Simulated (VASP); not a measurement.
Set up this calculation in VASP 6.6.1, as the native input.

| Item | Value |
| --- | --- |
| Task | single point |
| Functional | LDA |
| Potentials or basis | VASP PAW LDA potentials, release 64 (Tc_pv, Pd) |
| Cutoff | 520 eV |
| k mesh | 12 × 12 × 4 |
| Occupations | methfessel-paxton, width 0.01 eV |
| Spin | no spin polarisation |
| Dipole correction | no |
| Further INCAR settings | ALGO = Normal; EDIFF = 1e-06; NBANDS = 32 |

The structure of Tc3Pd lies in POSCAR:

```
Tc3Pd
1.0
    2.7519580000      0.0000000000      0.0000000000
   -1.3759790000      2.3832655381      0.0000000000
    0.0000000000      0.0000000000      8.9645150000
Tc Pd
3 1
Direct
    0.0000000000      0.0000000000      0.0000000000
    0.3333330000      0.6666670000      0.7557440000
    0.3333330000      0.6666670000      0.2442560000
    0.0000000000      0.0000000000      0.5000000000
```

One way to write it, as run:

INCAR

```
  PREC = Accurate
  ENCUT = 520
  EDIFF = 1E-6
  ISMEAR = 1
  SIGMA = 0.01
  LREAL = F
  LASPH = T
  NELM = 80
  ALGO = Normal
  ISIF = 2
  LWAVE = F
  LCHARG = F
  GGA = CA
  NBANDS = 32
```

KPOINTS

```
regular mesh
0
Gamma
  12 12 4
```

Potentials or basis: VASP PAW LDA potentials, release 64 (Tc_pv, Pd).

The run is started by

```console
$ cat potpaw_LDA.64/Tc_pv/POTCAR potpaw_LDA.64/Pd/POTCAR > POTCAR
$ mpirun -np 1 vasp_std > vasp.out
```

It gave:

* Pressure: -16.7 GPa
* Largest force: 0.140 eV/Å

Wall time 88 s on 1 thread of AMD EPYC 7R43 64-Core Processor (Zen 3), on a shared host, peak memory 0.18 GiB.
